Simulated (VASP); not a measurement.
# NaFeF3 (Cmcm) in VASP: single point with r2SCAN

Aim: the single point of NaFeF3 with r2SCAN.

Program: VASP 6.6.1. These are calculated values, not measurements. Logs are shortened: lines on timing, memory, paths and dates and some standing lists are left out, and cuts for length are marked.

## Step 1: The cell of the first run

Symmetry: Cmcm, No. 63, orthorhombic system. The conventional cell has a = 3.138 Å, b = 10.209 Å, c = 7.459 Å, α = 90.00°, β = 90.00°, γ = 90.00°. Na (site symmetry m2m) has 8 F at 2.28 to 2.58 Å within 3.0 Å. Within 2.7 Å of Fe (site symmetry 2/m) lie 6 F at 2.05 to 2.08 Å. Within 2.9 Å of F (site symmetry m2m) lie 2 Fe at 2.05 Å and 2 Na at 2.28 Å and 4 F at 2.81 Å. Within 2.9 Å of F (site symmetry m) lie 2 Fe at 2.08 Å and 3 Na at 2.49 to 2.58 Å and 4 F at 2.74 to 2.89 Å.

## Step 2: Single point, r2SCAN

Input file POSCAR:

```
NaFeF3
1.0
    1.5688700000     -5.1043500000      0.0000000000
    1.5688700000      5.1043500000      0.0000000000
    0.0000000000      0.0000000000      7.4587500000
Na Fe F
2 2 6
Direct
    0.2543000000      0.7457000000      0.2500000000
    0.7457000000      0.2543000000      0.7500000000
    0.0000000000      0.0000000000      0.0000000000
    0.0000000000      0.0000000000      0.5000000000
    0.9158000000      0.0842000000      0.2500000000
    0.0842000000      0.9158000000      0.7500000000
    0.3722000000      0.6278000000      0.9437000000
    0.6278000000      0.3722000000      0.4437000000
    0.6278000000      0.3722000000      0.0563000000
    0.3722000000      0.6278000000      0.5563000000
```

Input file INCAR.step1:

```
PREC = Accurate
ENCUT = 520
ISMEAR = -1
SIGMA = 0.05
LREAL = F
LASPH = T
NELM = 80
NBANDS = 47
GGA = PE
ALGO = Normal
EDIFF = 1E-4
LWAVE = T
LCHARG = F
```

Input file INCAR.step2:

```
PREC = Accurate
ENCUT = 520
EDIFF = 1E-6
ISMEAR = -1
SIGMA = 0.05
LREAL = F
LASPH = T
NELM = 80
ALGO = Normal
ISIF = 2
LWAVE = F
LCHARG = F
METAGGA = R2SCAN
LMIXTAU = T
NBANDS = 47
ISTART = 1
```

Input file KPOINTS:

```
Automatic mesh
0
Gamma
  7 7 3
```

Potentials or basis: VASP PAW PBE potentials, release 64 (Na_pv, Fe, F).

Launch:

```sh
$ cat potpaw_PBE.64/Na_pv/POTCAR potpaw_PBE.64/Fe/POTCAR potpaw_PBE.64/F/POTCAR > POTCAR
$ cp INCAR.step1 INCAR
$ mpirun -np 1 vasp_std > vasp.out
$ cp INCAR.step2 INCAR
$ mpirun -np 1 vasp_std > vasp.out
```

OUTCAR:

```text
PREC = Accurate
   ENCUT = 520
   EDIFF = 1E-6
   ISMEAR = -1
   LREAL = F
   LASPH = T
   NELM = 80
   ISIF = 2
   METAGGA = R2SCAN
   ISTART = 1

 ion  position               nearest neighbor table
   1  0.254  0.746  0.250-   5 2.28   5 2.28
   2  0.746  0.254  0.750-   6 2.28   6 2.28
   3  0.000  0.000  0.000-   5 2.05   6 2.05   9 2.08   7 2.08   9 2.08   7 2.08
   4  0.000  0.000  0.500-   5 2.05   6 2.05   8 2.08  10 2.08   8 2.08  10 2.08
   5  0.916  0.084  0.250-   3 2.05   4 2.05   1 2.28   1 2.28
   6  0.084  0.916  0.750-   3 2.05   4 2.05   2 2.28   2 2.28
   7  0.372  0.628  0.944-   3 2.08   3 2.08
   8  0.628  0.372  0.444-   4 2.08   4 2.08
   9  0.628  0.372  0.056-   3 2.08   3 2.08
  10  0.372  0.628  0.556-   4 2.08   4 2.08

  LATTYP: Found a base centered orthorhombic cell.
 ALAT       =     3.1377400000
 B/A-ratio  =     3.2535200495
 C/A-ratio  =     2.3771090020

  Lattice vectors:

 A1 = (   1.5688700000,  -5.1043500000,   0.0000000000)
 A2 = (   1.5688700000,   5.1043500000,   0.0000000000)
 A3 = (   0.0000000000,   0.0000000000,   7.4587500000)

Analysis of symmetry for initial positions (statically):
=====================================================================
 Subroutine PRICEL returns:
 Original cell was already a primitive cell.

 Routine SETGRP: Setting up the symmetry group for a
 base centered orthorhombic supercell.

 Subroutine GETGRP returns: Found  8 space group operations
 (whereof  4 operations were pure point group operations)
 out of a pool of  8 trial point group operations.

The static configuration has the point symmetry C_2h.
 The point group associated with its full space group is D_2h.

Analysis of symmetry for dynamics (positions and initial velocities):
=====================================================================
 Subroutine PRICEL returns:
 Original cell was already a primitive cell.

 Routine SETGRP: Setting up the symmetry group for a
 base centered orthorhombic supercell.

 Subroutine GETGRP returns: Found  8 space group operations
 (whereof  4 operations were pure point group operations)
 out of a pool of  8 trial point group operations.

The dynamic configuration has the point symmetry C_2h.
 The point group associated with its full space group is D_2h.

 Subroutine INISYM returns: Found  8 space group operations
 (whereof  4 operations are pure point group operations),
 and found     1 'primitive' translations

----------------------------------------------------------------------------------------

                                     Primitive cell

  volume of cell :     119.4603

  direct lattice vectors                    reciprocal lattice vectors
     1.568870000 -5.104350000  0.000000000     0.318700721 -0.097955665  0.000000000
     1.568870000  5.104350000  0.000000000     0.318700721  0.097955665  0.000000000
     0.000000000  0.000000000  7.458750000     0.000000000  0.000000000  0.134070722

  length of vectors
     5.340013296  5.340013296  7.458750000     0.333414849  0.333414849  0.134070722

  position of ions in fractional coordinates (direct lattice)
     0.254300000  0.745700000  0.250000000
     0.745700000  0.254300000  0.750000000
     0.000000000  0.000000000  0.000000000
     0.000000000  0.000000000  0.500000000
     0.915800000  0.084200000  0.250000000
     0.084200000  0.915800000  0.750000000
     0.372200000  0.627800000  0.943700000
     0.627800000  0.372200000  0.443700000
     0.627800000  0.372200000  0.056300000
     0.372200000  0.627800000  0.556300000

  ion indices of the primitive-cell ions
   primitive index   ion index
                 1           1
                 2           2
                 3           3
                 4           4
                 5           5
                 6           6
                 7           7
                 8           8
                 9           9
                10          10

----------------------------------------------------------------------------------------

 KPOINTS: Automatic mesh

Automatic generation of k-mesh.
 Grid dimensions read from file:
 generate k-points for:    7    7    3

 Generating k-lattice:

  Cartesian coordinates                     Fractional coordinates (reciprocal lattice)
     0.045528674 -0.013993666  0.000000000     0.142857143  0.000000000  0.000000000
     0.045528674  0.013993666  0.000000000     0.000000000  0.142857143  0.000000000
     0.000000000  0.000000000  0.044690241     0.000000000  0.000000000  0.333333333

  Length of vectors
     0.047630693  0.047630693  0.044690241

  Shift w.r.t. Gamma in fractional coordinates (k-lattice)
     0.000000000  0.000000000  0.000000000

 Subroutine IBZKPT returns following result:
 ===========================================

 Found     32 irreducible k-points:

 Following reciprocal coordinates:
            Coordinates               Weight
  0.000000  0.000000  0.000000      1.000000
  0.142857  0.000000  0.000000      4.000000
  0.285714  0.000000  0.000000      4.000000
  0.428571  0.000000  0.000000      4.000000
  0.142857  0.142857  0.000000      2.000000
  0.285714  0.142857  0.000000      4.000000
[... 16 lines left out ...]
  0.428571  0.142857  0.333333      8.000000
 -0.428571  0.142857  0.333333      8.000000
 [... further k-points ...]
   k-points           NKPTS =     32   k-points in BZ     NKDIM =     32   number of bands    NBANDS=     47
   number of dos      NEDOS =    301   number of ions     NIONS =     10
   total plane-waves  NPLWV =  89600
   dimension x,y,z NGX =    40 NGY =   40 NGZ =   56
   dimension x,y,z NGXF=    80 NGYF=   80 NGZF=  112
   ions per type =               2   2   6
   NGX,Y,Z   is equivalent  to a cutoff of  12.45, 12.45, 12.48 a.u.
   NGXF,Y,Z  is equivalent  to a cutoff of  24.91, 24.91, 24.96 a.u.
 SYSTEM =  unknown system
   PREC   = accura    normal or accurate (medium, high low for compatibility)
   ISTART =      1    job   : 0-new  1-cont  2-samecut
   ICHARG =      0    charge: 1-file 2-atom 10-const
   ISPIN  =      1    spin polarized calculation?
   LNONCOLLINEAR =      F non collinear calculations
   LSORBIT =      F    spin-orbit coupling
   LASPH  =      T    aspherical Exc in radial PAW
   ENCUT  =  520.0 eV  38.22 Ry    6.18 a.u.   9.93  9.93 13.87*2*pi/ulx,y,z
   NELM   =     80;   NELMIN=  2; NELMDL=  0     # of ELM steps
   EDIFF  = 0.1E-05   stopping-criterion for ELM
   LREAL  =      F    real-space projection
   EDIFFG = 0.1E-04   stopping-criterion for IOM
   NSW    =      0    number of steps for IOM
   IBRION =     -1    ionic relax: 0-MD 1-quasi-New 2-CG
   NFREE  =      0    steps in history (QN), initial steepest desc. (CG)
   ISIF   =      2    stress and relaxation
   ISYM   =      2    0-nonsym 1-usesym 2-fastsym
   POTIM  = 0.5000    time-step for ionic-motion
   TEBEG  =    0.0;   TEEND  =   0.0 temperature during run
   PSTRESS=    0.0 pullay stress
   NELECT =      72.0000    total number of electrons
   NUPDOWN=      -1.0000    fix difference up-down
   EMIN   =  10.00;   EMAX   =-10.00  energy-range for DOS
   EFERMI =   0.00;   METHOD = LEGACY
   ISMEAR =    -1;   SIGMA  =   0.05  broadening in eV -4-tet -1-fermi 0-gaus
   EFERMI_NEDOS =   21; number of points for ismear=-14 and -15
   IALGO  =     38    algorithm
   IMIX   =      4    mixing-type and parameters
     AMIX     =   0.40;   BMIX     =  1.00
     AMIX_MAG =   1.60;   BMIX_MAG =  1.00
  volume/ion in A,a.u.               =      11.95        80.62
  Fermi-wavevector in a.u.,A,eV,Ry     =   1.382859  2.613224 26.018401  1.912299
  Thomas-Fermi vector in A             =   2.507511
   LORBIT       =      0    0 simple, 1 ext, 2 COOP (PROOUT), +10 PAW based schemes
   METAGGA = R2SCAN    functional components
   LHFCALC =     F    Hartree Fock is set to
   AEXX    =    0.0000 exact exchange contribution
   IVDW    =     0    specifies the selected vdW correction
   LEPSILON=     F    determine dielectric tensor
   LRPA    =     F    only Hartree local field effects (RPA)
 non-spin polarized calculation
  energy-cutoff  :      520.00
  volume of cell :      119.46
 maximum number of plane-waves:      3236
   NGX = 19   NGY = 19   NGZ = 27

 number of electron      71.9999947 magnetization

 Free energy of the ion-electron system (eV)
  ---------------------------------------------------
  ext. energy  EPLUGINS =         0.00000000
  ---------------------------------------------------
  free energy    TOTEN  =       -76.91561530 eV

  energy without entropy =      -76.91561526  energy(sigma->0) =      -76.91561528

 E-fermi :   2.3930     XC(G=0): -10.4610

 val. band max:        1.4840934646   @ k =   0.4286   0.1429   0.0000
 cond. band min:       3.2381936131   @ k =  -0.4286   0.4286   0.0000
 fundamental gap:      1.7541001486
 Fermi energy:         2.3929982506

 k-point     1 :       0.0000    0.0000    0.0000
  band No.  band energies     occupation
      1     -23.7593      2.00000
      2     -23.5354      2.00000
      3     -23.5094      2.00000
      4     -23.3255      2.00000
      5     -23.2107      2.00000
      6     -23.1426      2.00000
[... 39 lines left out ...]
     46      11.6915      0.00000
     47      11.9621      0.00000

 k-point     2 :       0.1429    0.0000    0.0000
  band No.  band energies     occupation
      1     -23.7276      2.00000
      2     -23.4900      2.00000
      3     -23.4786      2.00000
      4     -23.3068      2.00000
      5     -23.2346      2.00000
      6     -23.1462      2.00000
[... 39 lines left out ...]
     46      11.9877      0.00000
     47      12.1569      0.00000

 k-point     3 :       0.2857    0.0000    0.0000
  band No.  band energies     occupation
      1     -23.6384      2.00000
      2     -23.4192      2.00000
      3     -23.3819      2.00000
      4     -23.2931      2.00000
      5     -23.2675      2.00000
      6     -23.1570      2.00000
[... 1039 lines left out ...]
     46      11.6550      0.00000
     47      12.6889      0.00000

 k-point    24 :      -0.4286    0.1429    0.3333
  band No.  band energies     occupation
      1     -23.5750      2.00000
      2     -23.4874      2.00000
      3     -23.3629      2.00000
      4     -23.3239      2.00000
      5     -23.2279      2.00000
      6     -23.1899      2.00000
[... 39 lines left out ...]
     46      12.5921      0.00000
     47      12.9486      0.00000

 [... further k-points ...]
[... 5 lines left out ...]
  --------------------------------------------------------------------------------------
  -------------------------------------------------------------------------------------
  Total       -9.9842984     -8.1688730     -7.8771319      0.0000000      0.0000000      0.0000000
  in kB     -133.9074327   -109.5593070   -105.6465323      0.0000000      0.0000000      0.0000000
  external PRESSURE =    -116.3710907 kB  Pullay stress =       0.0000000 kB

 VOLUME and BASIS-vectors are now :
 -----------------------------------------------------------------------------
  energy-cutoff  :      520.00
  volume of cell :      119.46
      direct lattice vectors                 reciprocal lattice vectors
     1.568870000 -5.104350000  0.000000000     0.318700721 -0.097955665  0.000000000
     1.568870000  5.104350000  0.000000000     0.318700721  0.097955665  0.000000000
     0.000000000  0.000000000  7.458750000     0.000000000  0.000000000  0.134070722

 POSITION                                       TOTAL-FORCE (eV/Angst)
 -----------------------------------------------------------------------------------
      1.56887      2.50828      1.86469         0.000000      0.046136     -0.000000
      1.56887     -2.50828      5.59406         0.000000     -0.046136     -0.000000
      0.00000      0.00000      0.00000        -0.000000     -0.000000     -0.000000
      0.00000      0.00000      3.72938         0.000000     -0.000000     -0.000000
      1.56887     -4.24478      1.86469         0.000000     -0.724945     -0.000000
      1.56887      4.24478      5.59406         0.000000      0.724945     -0.000000
      1.56887      1.30467      7.03882         0.000000     -0.846738      0.203760
      1.56887     -1.30467      3.30945         0.000000      0.846738      0.203760
      1.56887     -1.30467      0.41993         0.000000      0.846738     -0.203760
      1.56887      1.30467      4.14930         0.000000     -0.846738     -0.203760
 -----------------------------------------------------------------------------------
    total drift:                                0.000000      0.000000      0.000000

  FREE ENERGIE OF THE ION-ELECTRON SYSTEM (eV)
  ---------------------------------------------------
  free  energy   TOTEN  =       -76.9156152984 eV

  energy  without entropy=      -76.9156152573  energy(sigma->0) =      -76.91561528
```

Wall time 15 min (1 thread of Intel Xeon 8259CL, shared host); peak memory 0.41 GiB.

Results:

```
Free energy            : -76.9156 eV
Pressure               : -11.6 GPa
Largest force          : 0.871 eV/Å
Band gap on the k mesh : 1.75 eV
```

Forces on the atoms (eV/Å):
```
Na   0.000  0.046  0.000
Na   0.000 -0.046  0.000
Fe   0.000  0.000  0.000
Fe   0.000  0.000  0.000
F    0.000 -0.725  0.000
F    0.000  0.725  0.000
F    0.000 -0.847  0.204
F    0.000  0.847  0.204
F    0.000  0.847 -0.204
F    0.000 -0.847 -0.204
```

Levels at points of the mesh, in eV from the valence-band top:
```tsv
k point	band 32	band 33	band 34	band 35	band 36	band 37	band 38	band 39	band 40	band 41
(0.00, 0.00, 0.00)	-0.43	-0.32	-0.05	-0.03	0.00	1.80	2.12	2.13	2.14	3.22
```

Caveat: the cell stands under tension; the PAW data sets were made with another functional, which shifts forces and pressure a little; an odd mesh through Γ misses points on the zone boundary, where band edges can lie. Spin polarisation is off, so any magnetic state and its effect on volume and gap are missing.
